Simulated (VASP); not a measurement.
# Co2Ge (P6_3/mmc) in VASP: notebook

Co2Ge is run at these levels: PBEsol; tasks: single point, relaxation of cell and atoms.

Everything below comes from runs of VASP 6.6.1. Logs are shortened: lines on timing, memory, paths and dates and some standing lists are left out, and cuts for length are marked.

### Step 1. The cell of the first run

Symmetry: P6_3/mmc, No. 194, hexagonal system. Conventional cell: a = 3.963 Å, b = 3.963 Å, c = 4.958 Å, α = 90.00°, β = 90.00°, γ = 120.00°. Co (site symmetry -6m2) has 5 Ge at 2.29 to 2.48 Å and 6 Co at 2.60 Å within 3.0 Å. Co (site symmetry -3m) has 8 Co at 2.48 to 2.60 Å and 6 Ge at 2.60 Å within 3.3 Å. Ge (site symmetry -6m2) has 11 Co at 2.29 to 2.60 Å within 3.0 Å.

### Step 2. Single point, PBEsol

INCAR

```
  PREC = Accurate
  ENCUT = 520
  EDIFF = 1E-6
  ISMEAR = 0
  SIGMA = 0.1
  LREAL = False
  LASPH = True
  NELM = 80
  ALGO = Fast
  ISIF = 2
  LWAVE = False
  LCHARG = True
  GGA = PS
  LELF = True
  LVHAR = True
  NBANDS = 41
```

KPOINTS

```
regular mesh
0
Gamma
  12 12 8
```

POSCAR

```
Co2Ge
1.0
    3.9633913648      0.0000000000      0.0000000000
   -1.9816956824      3.4323976071      0.0000000000
    0.0000000000      0.0000000000      4.9577813630
Co Ge
4 2
Direct
    0.6666666667      0.3333333333      0.2500000000
    0.0000000000      0.0000000000      0.5000000000
    0.0000000000      0.0000000000      0.0000000000
    0.3333333333      0.6666666667      0.7500000000
    0.3333333333      0.6666666667      0.2500000000
    0.6666666667      0.3333333333      0.7500000000
```

Potentials or basis: VASP PAW PBE potentials, release 64 (Co, Ge_d).

Command:

```console
cat potpaw_PBE.64/Co/POTCAR potpaw_PBE.64/Ge_d/POTCAR > POTCAR
mpirun -np 1 vasp_std > vasp.out
```

OUTCAR:

```text
PREC = Accurate
   ENCUT = 520
   EDIFF = 1E-6
   ISMEAR = 0
   LREAL = False
   LASPH = True
   NELM = 80
   ISIF = 2
   GGA = PS

 ion  position               nearest neighbor table
   1  0.667  0.333  0.250-   5 2.29   5 2.29   5 2.29   6 2.48   6 2.48   2 2.60   3 2.60   2 2.60
                             3 2.60   2 2.60   3 2.60
   2  0.000  0.000  0.500-   3 2.48   3 2.48   4 2.60   5 2.60   6 2.60   1 2.60   1 2.60   6 2.60
                             4 2.60   5 2.60   1 2.60   6 2.60   4 2.60   5 2.60
   3  0.000  0.000  0.000-   2 2.48   2 2.48   4 2.60   5 2.60   6 2.60   1 2.60   1 2.60   6 2.60
                             4 2.60   5 2.60   1 2.60   6 2.60   4 2.60   5 2.60
   4  0.333  0.667  0.750-   6 2.29   6 2.29   6 2.29   5 2.48   5 2.48   2 2.60   3 2.60   3 2.60
                             2 2.60   3 2.60   2 2.60
   5  0.333  0.667  0.250-   1 2.29   1 2.29   1 2.29   4 2.48   4 2.48   3 2.60   2 2.60   3 2.60
                             2 2.60   3 2.60   2 2.60
   6  0.667  0.333  0.750-   4 2.29   4 2.29   4 2.29   1 2.48   1 2.48   3 2.60   2 2.60   2 2.60
                             3 2.60   2 2.60   3 2.60

  LATTYP: Found a hexagonal cell.
 ALAT       =     3.9633913648
 C/A-ratio  =     1.2508937187

  Lattice vectors:

 A1 = (   3.9633913648,   0.0000000000,   0.0000000000)
 A2 = (  -1.9816956824,   3.4323976071,   0.0000000000)
 A3 = (   0.0000000000,   0.0000000000,   4.9577813630)

Analysis of symmetry for initial positions (statically):
=====================================================================
 Subroutine PRICEL returns:
 Original cell was already a primitive cell.

 Routine SETGRP: Setting up the symmetry group for a
 hexagonal supercell.

 Subroutine GETGRP returns: Found 24 space group operations
 (whereof 12 operations were pure point group operations)
 out of a pool of 24 trial point group operations.

The static configuration has the point symmetry D_3d.
 The point group associated with its full space group is D_6h.

Analysis of symmetry for dynamics (positions and initial velocities):
=====================================================================
 Subroutine PRICEL returns:
 Original cell was already a primitive cell.

 Routine SETGRP: Setting up the symmetry group for a
 hexagonal supercell.

 Subroutine GETGRP returns: Found 24 space group operations
 (whereof 12 operations were pure point group operations)
 out of a pool of 24 trial point group operations.

The dynamic configuration has the point symmetry D_3d.
 The point group associated with its full space group is D_6h.

 Subroutine INISYM returns: Found 24 space group operations
 (whereof 12 operations are pure point group operations),
 and found     1 'primitive' translations

----------------------------------------------------------------------------------------

                                     Primitive cell

  volume of cell :      67.4453

  direct lattice vectors                    reciprocal lattice vectors
     3.963391365  0.000000000  0.000000000     0.252309174  0.145670769  0.000000000
    -1.981695682  3.432397607  0.000000000     0.000000000  0.291341539  0.000000000
     0.000000000  0.000000000  4.957781363     0.000000000  0.000000000  0.201703126

  length of vectors
     3.963391365  3.963391365  4.957781363     0.291341539  0.291341539  0.201703126

  position of ions in fractional coordinates (direct lattice)
     0.666666667  0.333333333  0.250000000
     0.000000000  0.000000000  0.500000000
     0.000000000  0.000000000  0.000000000
     0.333333333  0.666666667  0.750000000
     0.333333333  0.666666667  0.250000000
     0.666666667  0.333333333  0.750000000

  ion indices of the primitive-cell ions
   primitive index   ion index
                 1           1
                 2           2
                 3           3
                 4           4
                 5           5
                 6           6

----------------------------------------------------------------------------------------

 KPOINTS: regular mesh

Automatic generation of k-mesh.
 Grid dimensions read from file:
 generate k-points for:   12   12    8

 Generating k-lattice:

  Cartesian coordinates                     Fractional coordinates (reciprocal lattice)
     0.021025764  0.012139231  0.000000000     0.083333333  0.000000000  0.000000000
     0.000000000  0.024278462  0.000000000     0.000000000  0.083333333  0.000000000
     0.000000000  0.000000000  0.025212891     0.000000000  0.000000000  0.125000000

  Length of vectors
     0.024278462  0.024278462  0.025212891

  Shift w.r.t. Gamma in fractional coordinates (k-lattice)
     0.000000000  0.000000000  0.000000000

 Subroutine IBZKPT returns following result:
 ===========================================

 Found     95 irreducible k-points:

 Following reciprocal coordinates:
            Coordinates               Weight
  0.000000  0.000000  0.000000      1.000000
  0.083333  0.000000  0.000000      6.000000
  0.166667  0.000000  0.000000      6.000000
  0.250000  0.000000  0.000000      6.000000
  0.333333  0.000000  0.000000      6.000000
  0.416667  0.000000  0.000000      6.000000
[... 16 lines left out ...]
  0.250000  0.000000  0.125000     12.000000
  0.333333  0.000000  0.125000     12.000000
 [... further k-points ...]
   k-points           NKPTS =     95   k-points in BZ     NKDIM =     95   number of bands    NBANDS=     41
   number of dos      NEDOS =    301   number of ions     NIONS =      6
   total plane-waves  NPLWV =  36000
   dimension x,y,z NGX =    30 NGY =   30 NGZ =   40
   dimension x,y,z NGXF=    60 NGYF=   60 NGZF=   80
   ions per type =               4   2
   NGX,Y,Z   is equivalent  to a cutoff of  12.58, 12.58, 13.41 a.u.
   NGXF,Y,Z  is equivalent  to a cutoff of  25.17, 25.17, 26.83 a.u.
 SYSTEM =  unknown system
   PREC   = accura    normal or accurate (medium, high low for compatibility)
   ISTART =      0    job   : 0-new  1-cont  2-samecut
   ICHARG =      2    charge: 1-file 2-atom 10-const
   ISPIN  =      1    spin polarized calculation?
   LNONCOLLINEAR =      F non collinear calculations
   LSORBIT =      F    spin-orbit coupling
   LASPH  =      T    aspherical Exc in radial PAW
   ENCUT  =  520.0 eV  38.22 Ry    6.18 a.u.   7.37  7.37  9.22*2*pi/ulx,y,z
   NELM   =     80;   NELMIN=  2; NELMDL= -5     # of ELM steps
   EDIFF  = 0.1E-05   stopping-criterion for ELM
   LREAL  =      F    real-space projection
   EDIFFG = 0.1E-04   stopping-criterion for IOM
   NSW    =      0    number of steps for IOM
   IBRION =     -1    ionic relax: 0-MD 1-quasi-New 2-CG
   NFREE  =      0    steps in history (QN), initial steepest desc. (CG)
   ISIF   =      2    stress and relaxation
   ISYM   =      2    0-nonsym 1-usesym 2-fastsym
   POTIM  = 0.5000    time-step for ionic-motion
   TEBEG  =    0.0;   TEEND  =   0.0 temperature during run
   PSTRESS=    0.0 pullay stress
   NELECT =      64.0000    total number of electrons
   NUPDOWN=      -1.0000    fix difference up-down
   EMIN   =  10.00;   EMAX   =-10.00  energy-range for DOS
   EFERMI =   0.00;   METHOD = LEGACY
   ISMEAR =     0;   SIGMA  =   0.10  broadening in eV -4-tet -1-fermi 0-gaus
   EFERMI_NEDOS =   21; number of points for ismear=-14 and -15
   IALGO  =     68    algorithm
   IMIX   =      4    mixing-type and parameters
     AMIX     =   0.40;   BMIX     =  1.00
     AMIX_MAG =   1.60;   BMIX_MAG =  1.00
  volume/ion in A,a.u.               =      11.24        75.86
  Fermi-wavevector in a.u.,A,eV,Ry     =   1.608734  3.040066 35.212210  2.588024
  Thomas-Fermi vector in A             =   2.704556
   LORBIT       =      0    0 simple, 1 ext, 2 COOP (PROOUT), +10 PAW based schemes
   GGA     = PS    functional components
   LHFCALC =     F    Hartree Fock is set to
   AEXX    =    0.0000 exact exchange contribution
   IVDW    =     0    specifies the selected vdW correction
   LEPSILON=     F    determine dielectric tensor
   LRPA    =     F    only Hartree local field effects (RPA)
 non-spin polarized calculation
 RMM-DIIS sequential band-by-band and
 Gauss-broadening in eV      SIGMA  =   0.10
  energy-cutoff  :      520.00
  volume of cell :       67.45
 maximum number of plane-waves:      1842
 NGX is ok and might be reduce to    30
   NGX = 15   NGY = 15   NGZ = 19

 number of electron      64.0000027 magnetization

 Free energy of the ion-electron system (eV)
  ---------------------------------------------------
  ext. energy  EPLUGINS =         0.00000000
  ---------------------------------------------------
  free energy    TOTEN  =       -41.82830817 eV

  energy without entropy =      -41.79688083  energy(sigma->0) =      -41.81259450

 E-fermi :  10.6276     XC(G=0): -13.6806

 val. band max:       10.6211244034   @ k =   0.1667   0.0833   0.1250
 cond. band min:      10.6311973940   @ k =   0.4167   0.0000   0.1250
 fundamental gap:      0.0100729906
 Fermi energy:        10.6276076621

 k-point     1 :       0.0000    0.0000    0.0000
  band No.  band energies     occupation
      1     -13.7353      2.00000
      2     -13.7268      2.00000
      3     -13.7033      2.00000
      4     -13.7033      2.00000
      5     -13.6652      2.00000
      6     -13.6652      2.00000
[... 33 lines left out ...]
     40      15.8414      0.00000
     41      15.8450      0.00000

 k-point     2 :       0.0833    0.0000    0.0000
  band No.  band energies     occupation
      1     -13.7350      2.00000
      2     -13.7265      2.00000
      3     -13.7036      2.00000
      4     -13.7028      2.00000
      5     -13.6662      2.00000
      6     -13.6658      2.00000
[... 33 lines left out ...]
     40      15.8785      0.00000
     41      16.2017      0.00000

 k-point     3 :       0.1667    0.0000    0.0000
  band No.  band energies     occupation
      1     -13.7340      2.00000
      2     -13.7259      2.00000
      3     -13.7045      2.00000
      4     -13.7017      2.00000
      5     -13.6683      2.00000
      6     -13.6679      2.00000
[... 875 lines left out ...]
      2     -13.7247      2.00000
      3     -13.7044      2.00000
      4     -13.6995      2.00000
      5     -13.6730      2.00000
      6     -13.6702      2.00000
[... 33 lines left out ...]
     40      16.4347      0.00000
     41      18.3892      0.00000

 k-point    24 :       0.3333    0.0000    0.1250
  band No.  band energies     occupation
      1     -13.7300      2.00000
      2     -13.7241      2.00000
      3     -13.7053      2.00000
      4     -13.6986      2.00000
      5     -13.6742      2.00000
      6     -13.6727      2.00000
[... 33 lines left out ...]
     40      16.4706      0.00000
     41      18.8507      0.00000

 [... further k-points ...]
[... 5 lines left out ...]
  --------------------------------------------------------------------------------------
  -------------------------------------------------------------------------------------
  Total       -1.1995934     -1.1995934     -1.2504462      0.0000000     -0.0000000      0.0000000
  in kB      -28.4965782    -28.4965782    -29.7045968      0.0000000     -0.0000000      0.0000000
  external PRESSURE =     -28.8992511 kB  Pullay stress =       0.0000000 kB

 VOLUME and BASIS-vectors are now :
 -----------------------------------------------------------------------------
  energy-cutoff  :      520.00
  volume of cell :       67.45
      direct lattice vectors                 reciprocal lattice vectors
     3.963391365  0.000000000  0.000000000     0.252309174  0.145670769  0.000000000
    -1.981695682  3.432397607  0.000000000     0.000000000  0.291341539  0.000000000
     0.000000000  0.000000000  4.957781363     0.000000000  0.000000000  0.201703126

 POSITION                                       TOTAL-FORCE (eV/Angst)
 -----------------------------------------------------------------------------------
      1.98170      1.14413      1.23945         0.000000      0.000000      0.000000
      0.00000      0.00000      2.47889         0.000000      0.000000     -0.000000
      0.00000      0.00000      0.00000         0.000000      0.000000     -0.000000
     -0.00000      2.28827      3.71834        -0.000000     -0.000000      0.000000
     -0.00000      2.28827      1.23945         0.000000     -0.000000     -0.000000
      1.98170      1.14413      3.71834         0.000000     -0.000000     -0.000000
 -----------------------------------------------------------------------------------
    total drift:                                0.000000      0.000000      0.000000

  FREE ENERGIE OF THE ION-ELECTRON SYSTEM (eV)
  ---------------------------------------------------
  free  energy   TOTEN  =       -41.8283081717 eV

  energy  without entropy=      -41.7968808262  energy(sigma->0) =      -41.81259450
```

Wall time 4 min (1 thread of AMD EPYC 9R45 (Zen 5), shared host); peak memory 0.3 GiB.

What came out:

```yaml
Free_energy: -41.8283 eV
Pressure: -2.9 GPa
Band_gap_on_the_k_mesh: zero (band 32 reaches 10.93 eV, above the bottom of band 33 at 10.28 eV)
```

Stress tensor (GPa, compression positive):
```
-2.85  0.00  0.00
 0.00 -2.85  0.00
 0.00  0.00 -2.97
```

Levels at points of the mesh, in eV from the Fermi level:
| k point | band 28 | band 29 | band 30 | band 31 | band 32 | band 33 | band 34 | band 35 | band 36 | band 37 |
| --- | --- | --- | --- | --- | --- | --- | --- | --- | --- | --- |
| (0.00, 0.00, 0.00) | -0.37 | -0.37 | -0.15 | 0.30 | 0.30 | 1.00 | 2.96 | 3.55 | 3.70 | 3.70 |
| (0.50, 0.00, 0.00) | -0.62 | -0.59 | -0.48 | -0.45 | -0.31 | -0.15 | 0.23 | 0.33 | 1.72 | 2.66 |
| (0.00, 0.00, 0.50) | -0.49 | -0.29 | -0.29 | -0.29 | -0.29 | 2.24 | 2.24 | 4.16 | 4.16 | 4.16 |
| (0.50, 0.00, 0.50) | -0.79 | -0.73 | -0.73 | -0.37 | -0.37 | 0.01 | 0.01 | 1.82 | 1.82 | 3.53 |

Caveat: the PAW data sets were made with another functional, which shifts forces and pressure a little.

### Step 3. Relaxation of cell and atoms, PBEsol, target pressure 60 GPa, at which the enthalpy is minimised

This run uses another cell than the first one, of 9.27 Å³/atom, 0.825 times its volume.

INCAR

```
SYSTEM = Co2Ge
  ALGO = Fast
  EDIFF = 1E-6
  EDIFFG = -0.008
  ENCUT = 600
  GGA = PS
  IBRION = 2
  ISIF = 3
  ISMEAR = 0
  LASPH = .TRUE.
  LCHARG = .FALSE.
  LREAL = .FALSE.
  LWAVE = .FALSE.
  NELM = 80
  NSW = 70
  PREC = Accurate
  PSTRESS = 600.0
  SIGMA = 0.1
```

KPOINTS

```
k-points
0
G
  12 12 8
  0 0 0
```

POSCAR: that of step 2 with these lines changed.

```diff
@@ -2,5 +2,5 @@
 1.0
-    3.9633913648      0.0000000000      0.0000000000
-   -1.9816956824      3.4323976071      0.0000000000
-    0.0000000000      0.0000000000      4.9577813630
+    3.7287940636      0.0000000000      0.0000000000
+   -1.8643970318      3.2292303845      0.0000000000
+    0.0000000000      0.0000000000      4.6185147859
 Co Ge
```

Potentials or basis: VASP PAW PBE potentials, release 64 (Co, Ge_d).

Command:

```console
cat potpaw_PBE.64/Co/POTCAR potpaw_PBE.64/Ge_d/POTCAR > POTCAR
mpirun -np 1 vasp_std > vasp.out
```

It took 20 min on 1 thread of AMD EPYC 9R45 (Zen 5), shared host; peak memory 0.31 GiB.

The run converged. Its results:

```yaml
Free_energy: -40.1491 eV
Relaxed_volume: 9.33 Å³/atom
Relaxed_cell: a = 3.743 Å, b = 3.743 Å, c = 4.612 Å, α = 90.00°, β = 90.00°, γ = 120.00°
Space_group_after_relaxing_to_0.05_Å: P6_3/mmc (No. 194)
Energy_change_on_relaxing_the_enthalpy_is_what_falls: -23.1 meV/atom
Ionic_steps: 10
Pressure_after_relaxing: 60.1 GPa
Band_gap_on_the_k_mesh: zero (band 32 reaches 14.04 eV, above the bottom of band 33 at 13.24 eV)
```

Step by step:
| step | energy change (eV) | largest force (eV/Å) | pressure (GPa) | volume (Å³) |
| --- | --- | --- | --- | --- |
| 1 | 0.0000 | 0.0000 | 63.48 | 55.61 |
| 2 | -0.5722 | 0.0000 | 49.43 | 57.25 |
| 3 | -0.1598 | 0.0000 | 59.90 | 56.02 |
| 4 | -0.1705 | 0.0000 | 59.28 | 56.05 |
| 5 | -0.1644 | 0.0000 | 59.43 | 56.04 |
| 6 | -0.1343 | 0.0000 | 60.02 | 55.96 |
| 7 | -0.1474 | 0.0000 | 59.87 | 55.99 |
| 8 | -0.1478 | 0.0000 | 59.75 | 55.99 |
| 9 | -0.1137 | 0.0000 | 60.59 | 55.90 |
| 10 | -0.1388 | 0.0000 | 60.05 | 55.97 |

Final structure:
```
Co Ge
1.0
     3.74321    0.00000    0.00000
    -1.87161    3.24172    0.00000
     0.00000    0.00000    4.61225
Co Ge
4 2
Cartesian
  1.8716 1.0806 1.1531
  0.0000 0.0000 2.3061
  0.0000 0.0000 0.0000
  0.0000 2.1611 3.4592
  0.0000 2.1611 1.1531
  1.8716 1.0806 3.4592
```

Levels at points of the mesh, in eV from the Fermi level:
| k point | band 29 | band 30 | band 31 | band 32 | band 33 | band 34 | band 35 | band 36 |
| --- | --- | --- | --- | --- | --- | --- | --- | --- |
| (0.00, 0.00, 0.00) | -0.53 | -0.09 | 0.36 | 0.36 | 1.38 | 3.99 | 4.07 | 4.38 |
| (0.50, 0.00, 0.00) | -0.67 | -0.59 | -0.59 | -0.41 | -0.26 | 0.29 | 0.47 | 2.66 |
| (0.00, 0.00, 0.50) | -0.39 | -0.39 | -0.39 | -0.39 | 3.24 | 3.24 | 4.98 | 4.98 |
| (0.50, 0.00, 0.50) | -1.00 | -1.00 | -0.52 | -0.52 | 0.04 | 0.04 | 2.26 | 2.26 |

Caveat: the cell is relaxed towards a set pressure, so the enthalpy falls and the energy may rise; the PAW data sets were made with another functional, which shifts forces and pressure a little. Spin polarisation is off, so any magnetic state and its effect on volume and gap are missing.

### Step 4. Single point, PBEsol

This run uses another cell than the first one, of 9.32 Å³/atom, 0.829 times its volume.

INCAR

```
ALGO = Fast ; EDIFF = 1E-6
ENCUT = 520 ; GGA = PS
ISIF = 2 ; ISMEAR = 0
LASPH = True ; LCHARG = True
LELF = True ; LREAL = False
LVHAR = True ; LWAVE = False
NBANDS = 41 ; NELM = 80
PREC = Accurate ; SIGMA = 0.1
```

KPOINTS

```
k-points
0
Gamma
  12 12 8
```

POSCAR: that of step 3 with these lines changed.

```diff
@@ -2,5 +2,5 @@
 1.0
-    3.7287940636      0.0000000000      0.0000000000
-   -1.8643970318      3.2292303845      0.0000000000
-    0.0000000000      0.0000000000      4.6185147859
+    3.7419304158      0.0000000000      0.0000000000
+   -1.8709652079      3.2406067992      0.0000000000
+    0.0000000000      0.0000000000      4.6128380117
 Co Ge
```

Command:

```console
cat potpaw_PBE.64/Co/POTCAR potpaw_PBE.64/Ge_d/POTCAR > POTCAR
mpirun -np 1 vasp_std > vasp.out
```

Wall time 2.3 min (1 thread of Intel Xeon 6975P-C (Granite Rapids), shared host); peak memory 0.29 GiB.

It converged, with:

* Free energy: -40.1375 eV
* Pressure: 60.4 GPa
* Band gap on the k mesh: zero (band 32 reaches 14.05 eV, above the bottom of band 33 at 13.25 eV)

Stress tensor (GPa, compression positive):
```
60.56  0.00  0.00
 0.00 60.56  0.00
 0.00  0.00 60.21
```

Levels at points of the mesh, in eV from the Fermi level:
| k point | band 29 | band 30 | band 31 | band 32 | band 33 | band 34 | band 35 | band 36 |
| --- | --- | --- | --- | --- | --- | --- | --- | --- |
| (0.00, 0.00, 0.00) | -0.53 | -0.09 | 0.37 | 0.37 | 1.38 | 4.00 | 4.07 | 4.39 |
| (0.50, 0.00, 0.00) | -0.67 | -0.59 | -0.59 | -0.41 | -0.26 | 0.29 | 0.47 | 2.66 |
| (0.00, 0.00, 0.50) | -0.39 | -0.39 | -0.39 | -0.39 | 3.25 | 3.25 | 4.99 | 4.99 |
| (0.50, 0.00, 0.50) | -1.01 | -1.01 | -0.52 | -0.52 | 0.04 | 0.04 | 2.26 | 2.26 |

Caveat: the PAW data sets were made with another functional, which shifts forces and pressure a little. Spin polarisation is off, so any magnetic state and its effect on volume and gap are missing.

### Step 5. Overview

```csv
task,cell,cutoff (eV),gap on the mesh (eV),pressure (GPa)
single point,"a = 3.963, b = 3.963, c = 4.958 Å, angles 90.0, 90.0, 120.0°, 6 atoms",520,none,-2.9
relaxation of cell and atoms,"relaxed to 60 GPa from a = 3.729, b = 3.729, c = 4.619 Å, angles 90.0, 90.0, 120.0°, 6 atoms",600,none,60.1
single point,"a = 3.742, b = 3.742, c = 4.613 Å, angles 90.0, 90.0, 120.0°, 6 atoms",520,none,60.4
```

Alike in all rows: level PBEsol; potentials or basis VASP PAW PBE potentials, release 64 (Co, Ge_d); no spin polarisation; k mesh 12 × 12 × 8; smearing gaussian 0.1 eV.

Caveats: the PAW data sets were made with another functional, which shifts forces and pressure a little; the cell is relaxed towards a set pressure, so the enthalpy falls and the energy may rise (some runs).

Total energies depend on the potentials used, so only differences within one code and one set of settings carry meaning.
